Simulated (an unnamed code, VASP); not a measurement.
# CoSn2 in two plane-wave programs, part 2 of 2

Aim: how closely do two programs agree when they are given the same cell, functional and k mesh? The cell is taken from a series of runs on this material, whose earlier steps may have relaxed, scaled, displaced or heated it; both programs get it as it stands.

VASP 6.6.1 and the unnamed code.

So far: The structure; VASP: relaxation of cell and atoms, PBE.

## 3. The unnamed code: relaxation of cell and atoms, PBE

Level of this step: the unnamed code beside VASP: Kohn-Sham DFT, plane waves, PBE (unnamed code).

The unnamed code runs on its default PAW (the set named soft_2) files.

The same cell, functional, mesh and smearing now go to the unnamed code, which takes its cutoff from its data sets.

Input file input.yaml:

```yaml
crystal:
  lattice:
    - [-3.1825, 3.1825, 2.7285]
    - [3.1825, -3.1825, 2.7285]
    - [3.1825, 3.1825, -2.7285]
  atoms:
    - { symbol: Co, position: [0.25, 0.25, 0.0] }
    - { symbol: Co, position: [0.75, 0.75, 0.0] }
    - { symbol: Sn, position: [0.658, 0.158, 0.816] }
    - { symbol: Sn, position: [0.158, 0.342, 0.5] }
    - { symbol: Sn, position: [0.342, 0.842, 0.184] }
    - { symbol: Sn, position: [0.842, 0.658, 0.5] }
kpoints:
  mp_grid: { grid: [8, 8, 8] }
hamiltonian:
  xc: pbe
scf:
  occupations: { method: gaussian, width: 0.1 }
output:
  forces: true
  stress: true
  eigenvalues: true
relax:
  adjacent_minimum: "off"
  f_tol: 0.005
  max_steps: 60
  cell: { stress_tol: 0.03 }
```

Launch:

```console
$ dft run input.yaml --threads 4 --pin off --max-ram 16384MiB --backend cpu --events-out ev --progress --plain --runs-dir out
```

Numbers of over 12 decimals in the logs are rounded to 6 here.

The program printed:

```text
Engine: dft, aarch64-unknown-linux-gnu
Pseudopotentials: kind: paw
Pseudopotential: Co, paw, valence charge 17, recommended cutoff 420 eV (normal), Co.paw
Pseudopotential: Sn, paw, valence charge 14, recommended cutoff 420 eV (normal), Sn.paw
Functional definition: PBE
  parameter kappa = 0.804
  parameter beta = 0.066725
  exchange = pbe_x(kappa = kappa, mu = beta*pi^2/3)
  correlation = pbe_c(beta = beta)
Crystal: 6 atoms, lattice volume = 110.540 Å³
Basis set: ecut = 420 eV, 2169 PW (Γ), exchange–correlation on 72×72×72 points (8 copies of the dense FFT grid, shifted against one another)
Bands: 54, of which v1, the nominal top of the filled ones, is band 45 counted from 1 (44 counted from 0)
Symmetry: 16 space group operations
Space group: I4/mcm (ITA 140), of the structure as read, at distance tolerance 4.8e-5 Å
k-points: 59 of 512
Non-local potential: Co, projectors of the file, l = 0: 3, l = 1: 2, l = 2: 3, l = 3: 1
Non-local potential: Sn, projectors of the file, l = 0: 2, l = 1: 2, l = 2: 2, l = 3: 2
PAW form: soft (Blöchl's): semilocal exchange-correlation on the pseudo side does not see the compensation charge
PAW one-centre angular grid: Co, 590 points (default); XC on 64 Gauss nodes
PAW one-centre angular grid: Sn, 590 points (default); XC on 64 Gauss nodes
Initial density: superposition of atomic densities (neutral atoms: chi_scale 0, normalization atom), corrected by the library's trained network
Initial wavefunctions: pseudopotential atomic-orbital guess
Functional: x = pbe(κ = 0.804, μ = 0.219515), c = pbe(β = 0.066725)
SCF iter   1: F=—  HF=-34349.295323 eV  |F-HF|=—  |Δ(HF+E_count)|=         —  Δρ=1.26e-2  dr2=1.64e-1  ethr=1.77e-3  ⟨swp⟩=7.2  Hψ=12903  notcnv=0  defer=16
preconditioner: auto → Kerker (q_TF=auto, 2.636 Å⁻¹)  [metal: Δε(μ)=0.013 eV  Ē_g=16.146 eV  σ=0.100 eV  W_gap=0.07  n_scr=34 (ndim 8)  ℏωp=30.4 eV  f_vac=0.000  D(μ)=3.50/eV (n_scr^D=18)]
SCF iter   2: F=—  HF=-34349.288094 eV  |F-HF|=—  |Δ(HF+E_count)|=   7.23e-3  Δρ=4.76e-3  dr2=3.20e-2  ethr=1.83e-4  ⟨swp⟩=1.2  Hψ=3735  notcnv=0  defer=19
SCF iter   3: F=—  HF=-34349.286201 eV  |F-HF|=—  |Δ(HF+E_count)|=   1.89e-3  Δρ=1.02e-3  dr2=2.31e-3  ethr=3.56e-5  ⟨swp⟩=1.1  Hψ=3035  notcnv=0  defer=19
SCF iter   4: F=—  HF=-34349.286113 eV  |F-HF|=—  |Δ(HF+E_count)|=   8.74e-5  Δρ=3.07e-4  dr2=8.67e-5  ethr=2.56e-6  ⟨swp⟩=1.9  Hψ=3301  notcnv=0  defer=19
SCF iter   5: F=—  HF=-34349.286092 eV  |F-HF|=—  |Δ(HF+E_count)|=   2.11e-5  Δρ=8.29e-5  dr2=9.23e-6  ethr=9.63e-8  ⟨swp⟩=2.2  Hψ=5511  notcnv=0  defer=19
SCF iter   6: F=—  HF=-34349.286092 eV  |F-HF|=—  |Δ(HF+E_count)|=   7.52e-7  Δρ=3.62e-5  dr2=2.05e-6  ethr=1.03e-8  ⟨swp⟩=2.3  Hψ=5695  notcnv=0  defer=19
SCF iter   7: F=—  HF=-34349.286091 eV  |F-HF|=—  |Δ(HF+E_count)|=   3.11e-7  Δρ=1.53e-5  dr2=2.04e-7  ethr=2.27e-9  ⟨swp⟩=2.0  Hψ=3829  notcnv=0  defer=19
SCF iter   8: F=-34349.286091 eV  HF=-34349.286091 eV  |F-HF|=9.63e-9  |Δ(HF+E_count)|=   1.12e-8  Δρ=3.91e-6  dr2=1.47e-8  ethr=1.11e-10  ⟨swp⟩=8.5  Hψ=12155  notcnv=0
SCF 1 converged in 8 iterations: F = -34349.286091 eV  dr2 = 1.47e-8
  greatest PAW one-centre occupation: 1.001 electrons in one spin orbital (limit 2), on the Co atom at site 1 (counted from 0), in its partial waves of l = 1
relax step   1: F+E_penalty+E_count = -34349.28609121 eV  Δ(F+E_penalty+E_count) = +0.000e0 eV  max|allowed force component| = 6.046e-1 eV/Å  Δτ_max = 0.0000 Å  P = +1.004 GPa  Ω = 110.540 Å³  (8 SCF iters, dr2 threshold 1.00e-7 eV, accepted)
[...]
relax step   5: F+E_penalty+E_count = -34349.40507193 eV  Δ(F+E_penalty+E_count) = -9.550e-5 eV  max|allowed force component| = 2.314e-3 eV/Å  Δτ_max = 0.0014 Å  P = -0.024 GPa  Ω = 111.593 Å³  energy of the carried Pulay correction = -5.665e-4 eV  (6 SCF iters, dr2 threshold 5.61e-8 eV, accepted)
[...]
relax step   6: F+E_penalty+E_count = -34349.40508856 eV  Δ(F+E_penalty+E_count) = -1.663e-5 eV  max|allowed force component| = 3.337e-5 eV/Å  Δτ_max = 0.0003 Å  P = -0.002 GPa  Ω = 111.570 Å³  energy of the carried Pulay correction = -5.544e-4 eV  (6 SCF iters, dr2 threshold 3.71e-9 eV, accepted)
[...]
relax step   7: F+E_penalty+E_count = -34349.40565348 eV  Δ(F+E_penalty+E_count) = -5.649e-4 eV  max|allowed force component| = 5.384e-5 eV/Å  Δτ_max = 0.0000 Å  P = -0.002 GPa  Ω = 111.570 Å³  stress off target by 2.15e-3 GPa  SCF on the basis re-selected at this cell (its energy is not comparable with the rows above)  (6 SCF iters)
basis re-selected at this cell: Δ(F+E_penalty+E_count) = -5.649e-4 eV, ΔP = -0.000 GPa vs the last step (what re-selecting the basis moved, of the pressure what is left beyond the Pulay correction that the steps carried, after the strain that the cell walked since its last selection, with what the two solves' SCF thresholds leave and, on support functions, any second-order correction that the steps lacked; it is no m [...]
SCF converged after 6 iterations
Free energy (F): -34349.405653 eV
Harris-Foulkes:  -34349.405653 eV  (|F-HF|=0.00e0)
Internal energy: -34349.388853 eV  (E = F + TS)
E sigma→0 (E₀):  -34349.397253 eV
Entropy (-TS):   -0.016801 eV (-2.800 meV/atom)
Fermi energy:    14.682599 eV
--- Per-component energies (eV) ---
  E_band       = -721.407429
  E_kinetic    = 1660.985487
  E_local      = -10000.238206  (includes V_loc(G=0)·N_el)
  E_nonlocal   = 792.908576
  E_hartree    = 5022.124651
  E_xc         = -1847.698025
  E_vxc        = -794.774472  (∫ρ·V_xc dr)
  E_paw        = -19591.147941  (= ΣΔE_a)
  E_vpaw       = -2424.538252  (= ΣTr[D̂ρ^β])
  E_aug_tail   = 0.000095  (compensation charges beyond the density's cutoff)
  E_ewald      = -10386.323491
  E_smearing   = -0.016801  (= −TS)
  E_closure    = -0.000000  (closes the sum)
  Σ components = -34349.405653   (vs F -34349.405653, Δ=0.00e0)
--- Forces (eV/Å), atoms counted from 1 ---
  atom   1  Co     0.00000000    -0.00000000     0.00000000
  atom   2  Co     0.00000000    -0.00000000     0.00000000
  atom   3  Sn     0.00005384     0.00005384     0.00000000
  atom   4  Sn    -0.00005384     0.00005384     0.00000000
  atom   5  Sn    -0.00005384    -0.00005384     0.00000000
  atom   6  Sn     0.00005384    -0.00005384     0.00000000
  max |Σ_I F_I| component: 4.16e-17 eV/Å
--- Stress (GPa, compression-positive) ---
       -0.002148       0.000000       0.000000
        0.000000      -0.002148       0.000000
        0.000000       0.000000      -0.001400
  P = ⅓ Tr σ = -0.0019 GPa (-0.019 kbar)
--- Band table (eV; the first three rows and the last of 59) ---
  k-point 0: bands = [... 41 lower, 13.4175, 13.6302, 13.6691, 14.1332, 14.1332, 15.0802, 15.0986, 15.0986, ... 5 higher]
  k-point 1: bands = [... 41 lower, 13.6377, 13.6711, 14.0796, 14.1169, 14.1664, 15.0666, 15.3627, 15.4035, ... 5 higher]
  k-point 2: bands = [... 41 lower, 13.6378, 13.7083, 14.0794, 14.1303, 14.8127, 15.2991, 15.9879, 16.3101, ... 5 higher]
  k-point 58: bands = [... 41 lower, 14.0364, 14.0364, 14.8157, 14.9579, 16.2470, 17.2647, 17.3426, 17.3426, ... 5 higher]
--- Relaxed structure (6 steps of the walk, 5 accepted, 1 SCFs on fresh bases) ---
  F+E_penalty+E_count = -34349.40565348 eV   max|allowed force component| = 5.384e-5 eV/Å   (the final SCF, on the basis selected at the relaxed cell)
  cell:  # Å, volume = 111.5702 Å³
    - [-3.190192, 3.190192, 2.740657]
    - [3.190192, -3.190192, 2.740657]
    - [3.190192, 3.190192, -2.740657]
  atoms:
    - { symbol: Co, position: [0.25, 0.25, 7.665215673503174e-19] }
    - { symbol: Co, position: [0.750000, 0.750000, 7.665215673503175e-19] }
    - { symbol: Sn, position: [0.666193, 0.166193, 0.832387] }
    - { symbol: Sn, position: [0.166193, 0.333807, 0.500000] }
    - { symbol: Sn, position: [0.333807, 0.833807, 0.167613] }
    - { symbol: Sn, position: [0.833807, 0.666193, 0.500000] }
```

The job ended after 47 s (4 threads of Arm Neoverse V1, shared host; peak memory 0.66 GiB).

## 4. Side by side

Known differences besides the potentials themselves: the data sets hold 90 valence electrons in the unnamed code (on its default PAW (the set named soft_2) files) and 74 in VASP; the cutoff is 420 eV in the unnamed code and 600 eV in VASP; the unnamed code adds a Pulay correction to the stress that steers its cell, VASP none. Total energies have different zeros and are not compared.

Compared:

| quantity | unnamed code | VASP | difference |
| --- | --- | --- | --- |
| volume (Å³) | 111.57 | 111.54 | +0.03 % |
| edge a after relaxation, in the typed setting (Å) | 5.279 | 5.278 | +0.01 % |

## 5. Outcome

```yaml
difference_in_volume_relaxation_of_cell_and_atoms_pbe: 0.030 %
```

**Reading.** The difference in volume is 0.030 % (relaxation of cell and atoms, PBE), within the 1.2 % picked in this series as the mark of a large difference, as far as the stopping tolerances let one tell. The data sets hold unlike numbers of valence electrons (90 in the unnamed code and 74 in VASP), so part of the differences may come from the potentials. Such differences can come from data sets, numerical settings and the points named under the comparisons, not from the functional's error against experiment.

[Lines on the potential files, build, host, timing and source positions are cut from VASP's logs without a mark.]

[Logs are printed without paths, hosts, clocks, repeated set-up lines and the standing remarks that a program may print on its own settings, such as how far it seeks lower states.]

[Hosts, paths, dates, database ids (printed as entryN), source tags and the programs' standing remarks are cut or masked in the printed files.]

[VASP runs that did not converge can be left out without a line of their own.]
